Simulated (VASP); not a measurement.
# Ti2SnC (P6_3/mmc) in VASP: single point with r2SCAN

Aim: the single point of Ti2SnC with r2SCAN.

All numbers are computed with VASP 6.6.1; they aren't measurements. Logs are shortened: lines on timing, memory, paths and dates and some standing lists are left out, and cuts for length are marked.

### Step 1. The cell of the first run

The structure is hexagonal, space group P6_3/mmc (No. 194). The conventional cell has a = 3.032 Å, b = 3.032 Å, c = 13.153 Å, α = 90.00°, β = 90.00°, γ = 120.00°. Within 2.9 Å of Ti (site symmetry 3m) lie 3 C at 2.07 Å and 3 Sn at 2.80 Å and 3 Ti at 2.82 Å. Within 3.8 Å of Sn (site symmetry -6m2) lie 6 Ti at 2.80 Å and 6 Sn at 3.03 Å and 6 C at 3.73 Å. C (site symmetry -3m) has 6 Ti at 2.07 Å within 2.7 Å.

### Step 2. Single point, r2SCAN (13.09 Å³/atom)

The input, POSCAR:

```
Ti2SnC
1.0
    3.0324975759      0.0000000000      0.0000000000
   -1.5162487880      2.6262199377      0.0000000000
    0.0000000000      0.0000000000     13.1528966636
Ti Sn C
4 2 2
Direct
    0.3333333333      0.6666666667      0.0841464368
    0.3333333333      0.6666666667      0.4158535632
    0.6666666667      0.3333333333      0.5841464368
    0.6666666667      0.3333333333      0.9158535632
    0.3333333333      0.6666666667      0.7500000000
    0.6666666667      0.3333333333      0.2500000000
    0.0000000000      0.0000000000      0.0000000000
    0.0000000000      0.0000000000      0.5000000000
```

The input, INCAR.step1:

```
SYSTEM = Ti2SnC
PREC = Accurate
ENCUT = 520
ISMEAR = 0
SIGMA = 0.1
LREAL = .False.
LASPH = .True.
NELM = 60
NBANDS = 52
GGA = PE
ALGO = Normal
EDIFF = 1E-4
LWAVE = .True.
LCHARG = .False.
```

The input, INCAR.step2:

```
SYSTEM = Ti2SnC
PREC = Accurate
ENCUT = 520
EDIFF = 1E-6
ISMEAR = 0
SIGMA = 0.1
LREAL = .False.
LASPH = .True.
NELM = 60
ALGO = Normal
ISIF = 2
LWAVE = .False.
LCHARG = .True.
METAGGA = R2SCAN
LMIXTAU = .True.
LELF = .True.
LVHAR = .True.
NBANDS = 52
ISTART = 1
```

The input, KPOINTS:

```
regular mesh
0
Gamma
  12 12 4
  0 0 0
```

Potentials or basis: VASP PAW PBE potentials, release 64 (Ti_sv, Sn_d, C).

On the command line:

```
> cat potpaw_PBE.64/Ti_sv/POTCAR potpaw_PBE.64/Sn_d/POTCAR potpaw_PBE.64/C/POTCAR > POTCAR
> cp INCAR.step1 INCAR
> mpirun -np 1 vasp_std > vasp.out
> cp INCAR.step2 INCAR
> mpirun -np 1 vasp_std > vasp.out
```

OUTCAR:

```text
SYSTEM = Ti2SnC
   PREC = Accurate
   ENCUT = 520
   EDIFF = 1E-6
   ISMEAR = 0
   LREAL = .False.
   LASPH = .True.
   NELM = 60
   ISIF = 2
   METAGGA = R2SCAN
   ISTART = 1

 ion  position               nearest neighbor table
   1  0.333  0.667  0.084-   7 2.07   7 2.07   7 2.07   6 2.80   6 2.80   6 2.80   4 2.82   4 2.82
                             4 2.82
   2  0.333  0.667  0.416-   8 2.07   8 2.07   8 2.07   6 2.80   6 2.80   6 2.80   3 2.82   3 2.82
                             3 2.82
   3  0.667  0.333  0.584-   8 2.07   8 2.07   8 2.07   5 2.80   5 2.80   5 2.80   2 2.82   2 2.82
                             2 2.82
   4  0.667  0.333  0.916-   7 2.07   7 2.07   7 2.07   5 2.80   5 2.80   5 2.80   1 2.82   1 2.82
                             1 2.82
   5  0.333  0.667  0.750-   3 2.80   4 2.80   3 2.80   4 2.80   3 2.80   4 2.80
   6  0.667  0.333  0.250-   1 2.80   2 2.80   1 2.80   2 2.80   1 2.80   2 2.80
   7  0.000  0.000  0.000-   1 2.07   4 2.07   4 2.07   1 2.07   4 2.07   1 2.07
   8  0.000  0.000  0.500-   2 2.07   3 2.07   3 2.07   2 2.07   3 2.07   2 2.07

  LATTYP: Found a hexagonal cell.
 ALAT       =     3.0324975759
 C/A-ratio  =     4.3373148154

  Lattice vectors:

 A1 = (   3.0324975759,   0.0000000000,   0.0000000000)
 A2 = (  -1.5162487880,   2.6262199377,   0.0000000000)
 A3 = (   0.0000000000,   0.0000000000,  13.1528966636)

Analysis of symmetry for initial positions (statically):
=====================================================================
 Subroutine PRICEL returns:
 Original cell was already a primitive cell.

 Routine SETGRP: Setting up the symmetry group for a
 hexagonal supercell.

 Subroutine GETGRP returns: Found 24 space group operations
 (whereof 12 operations were pure point group operations)
 out of a pool of 24 trial point group operations.

The static configuration has the point symmetry D_3d.
 The point group associated with its full space group is D_6h.

Analysis of symmetry for dynamics (positions and initial velocities):
=====================================================================
 Subroutine PRICEL returns:
 Original cell was already a primitive cell.

 Routine SETGRP: Setting up the symmetry group for a
 hexagonal supercell.

 Subroutine GETGRP returns: Found 24 space group operations
 (whereof 12 operations were pure point group operations)
 out of a pool of 24 trial point group operations.

The dynamic configuration has the point symmetry D_3d.
[... 118 lines left out ...]
   ISIF   =      2    stress and relaxation
   ISYM   =      2    0-nonsym 1-usesym 2-fastsym
   POTIM  = 0.5000    time-step for ionic-motion
   TEBEG  =    0.0;   TEEND  =   0.0 temperature during run
   PSTRESS=    0.0 pullay stress
   NELECT =      84.0000    total number of electrons
   NUPDOWN=      -1.0000    fix difference up-down
   EMIN   =  10.00;   EMAX   =-10.00  energy-range for DOS
   EFERMI =   0.00;   METHOD = LEGACY
   ISMEAR =     0;   SIGMA  =   0.10  broadening in eV -4-tet -1-fermi 0-gaus
   EFERMI_NEDOS =   21; number of points for ismear=-14 and -15
   IALGO  =     38    algorithm
   IMIX   =      4    mixing-type and parameters
     AMIX     =   0.40;   BMIX     =  1.00
     AMIX_MAG =   1.60;   BMIX_MAG =  1.00
  volume/ion in A,a.u.               =      13.09        88.36
  Fermi-wavevector in a.u.,A,eV,Ry     =   1.520957  2.874192 31.474496  2.313310
  Thomas-Fermi vector in A             =   2.629737
   LORBIT       =      0    0 simple, 1 ext, 2 COOP (PROOUT), +10 PAW based schemes
   METAGGA = R2SCAN    functional components
   LHFCALC =     F    Hartree Fock is set to
   AEXX    =    0.0000 exact exchange contribution
   IVDW    =     0    specifies the selected vdW correction
   LEPSILON=     F    determine dielectric tensor
   LRPA    =     F    only Hartree local field effects (RPA)
 non-spin polarized calculation
 Gauss-broadening in eV      SIGMA  =   0.10
  energy-cutoff  :      520.00
  volume of cell :      104.75
 maximum number of plane-waves:      2857
 NGX is ok and might be reduce to    24
   NGX = 11   NGY = 11   NGZ = 49

 number of electron      84.0000000 magnetization

 Free energy of the ion-electron system (eV)
  ---------------------------------------------------
  ext. energy  EPLUGINS =         0.00000000
  ---------------------------------------------------
  free energy    TOTEN  =      -126.55752743 eV

  energy without entropy =     -126.53870437  energy(sigma->0) =     -126.54811590

 E-fermi :  11.6303     XC(G=0): -13.5832

 val. band max:       11.6259592554   @ k =   0.1667  -0.0000   0.2500
 cond. band min:      11.6324886143   @ k =   0.1667   0.0833   0.0000
 fundamental gap:      0.0065293588
 Fermi energy:        11.6303228598

 k-point     1 :       0.0000    0.0000    0.0000
  band No.  band energies     occupation
      1     -47.4979      2.00000
      2     -47.4976      2.00000
      3     -47.3980      2.00000
      4     -47.3977      2.00000
      5     -23.1039      2.00000
      6     -23.0950      2.00000
[... 1309 lines left out ...]
     51      14.4276      0.00000
     52      14.4373      0.00000

 [... further k-points ...]

------------------------ aborting loop because EDIFF is reached ----------------------------------------

  FORCE on cell =-STRESS in cart. coord.  units (eV):
  Direction    XX          YY          ZZ          XY          YZ          ZX
  --------------------------------------------------------------------------------------
  -------------------------------------------------------------------------------------
  Total       16.7534626     16.7534626     16.7903396     -0.0000000      0.0000000     -0.0000000
  in kB      256.2490115    256.2490116    256.8130556     -0.0000000      0.0000000     -0.0000000
  external PRESSURE =     256.4370262 kB  Pullay stress =       0.0000000 kB

 VOLUME and BASIS-vectors are now :
 -----------------------------------------------------------------------------
  energy-cutoff  :      520.00
  volume of cell :      104.75
      direct lattice vectors                 reciprocal lattice vectors
     3.032497576  0.000000000  0.000000000     0.329761187  0.190387710  0.000000000
    -1.516248788  2.626219938  0.000000000     0.000000000  0.380775420  0.000000000
     0.000000000  0.000000000 13.152896664     0.000000000  0.000000000  0.076028880

 POSITION                                       TOTAL-FORCE (eV/Angst)
 -----------------------------------------------------------------------------------
     -0.00000      1.75081      1.10677        -0.000000      0.000000      0.065966
     -0.00000      1.75081      5.46968        -0.000000      0.000000     -0.065966
      1.51625      0.87541      7.68322         0.000000      0.000000      0.065966
      1.51625      0.87541     12.04613        -0.000000     -0.000000     -0.065966
     -0.00000      1.75081      9.86467         0.000000      0.000000      0.000000
      1.51625      0.87541      3.28822         0.000000     -0.000000      0.000000
      0.00000      0.00000      0.00000        -0.000000     -0.000000      0.000000
      0.00000      0.00000      6.57645        -0.000000     -0.000000      0.000000
 -----------------------------------------------------------------------------------
    total drift:                                0.000000     -0.000000      0.000000

  FREE ENERGIE OF THE ION-ELECTRON SYSTEM (eV)
  ---------------------------------------------------
  free  energy   TOTEN  =      -126.5575274278 eV

  energy  without entropy=     -126.5387043685  energy(sigma->0) =     -126.54811590
```

OSZICAR.step1:

```text
N       E                     dE             d eps       ncg     rms          rms(c)
DAV:   1     0.114059828356E+04    0.11406E+04   -0.40625E+04  5936   0.243E+03
DAV:   2     0.129308637466E+03   -0.10113E+04   -0.98762E+03  5928   0.679E+02
DAV:   3    -0.550208193123E+02   -0.18433E+03   -0.17906E+03  7700   0.240E+02
DAV:   4    -0.762378335996E+02   -0.21217E+02   -0.20964E+02  8512   0.761E+01
DAV:   5    -0.776249658838E+02   -0.13871E+01   -0.13855E+01  9288   0.173E+01    0.336E+01
DAV:   6    -0.620038851944E+02    0.15621E+02   -0.11080E+02  8212   0.531E+01    0.950E+00
DAV:   7    -0.621559581993E+02   -0.15207E+00   -0.11787E+01  8320   0.174E+01    0.626E+00
DAV:   8    -0.621838608866E+02   -0.27903E-01   -0.12123E+00  8576   0.546E+00    0.155E+00
DAV:   9    -0.621598542883E+02    0.24007E-01   -0.38080E-01  8096   0.308E+00    0.874E-01
DAV:  10    -0.621671989866E+02   -0.73447E-02   -0.43096E-02  8616   0.117E+00    0.356E-01
DAV:  11    -0.621665769315E+02    0.62206E-03   -0.84372E-03  7920   0.489E-01    0.951E-02
DAV:  12    -0.621667447527E+02   -0.16782E-03   -0.10477E-03  6604   0.185E-01    0.315E-02
DAV:  13    -0.621667262155E+02    0.18537E-04   -0.51569E-05  3920   0.541E-02
   1 F= -.62166726E+02 E0= -.62157394E+02  d E =-.186640E-01
```

Run time: 12 min. Hardware: 1 thread of Intel Xeon 6975P-C (Granite Rapids), shared host; peak memory 0.43 GiB.

Results:

```
Free energy            : -126.5575 eV
Pressure               : 25.6 GPa
Largest force          : 0.066 eV/Å
Band gap on the k mesh : zero (bands 42 and 43 overlap by 1.40 eV)
```

Forces in eV/Å, atoms in the order of the input:
```
Ti   0.000  0.000  0.066
Ti   0.000  0.000 -0.066
Ti   0.000  0.000  0.066
Ti   0.000  0.000 -0.066
Sn   0.000  0.000  0.000
Sn   0.000  0.000  0.000
C    0.000  0.000  0.000
C    0.000  0.000  0.000
```

Caveat: the cell stands under pressure; the PAW data sets were made with another functional, which shifts forces and pressure a little; spin-orbit coupling is left out, which moves the levels of the heavy elements.
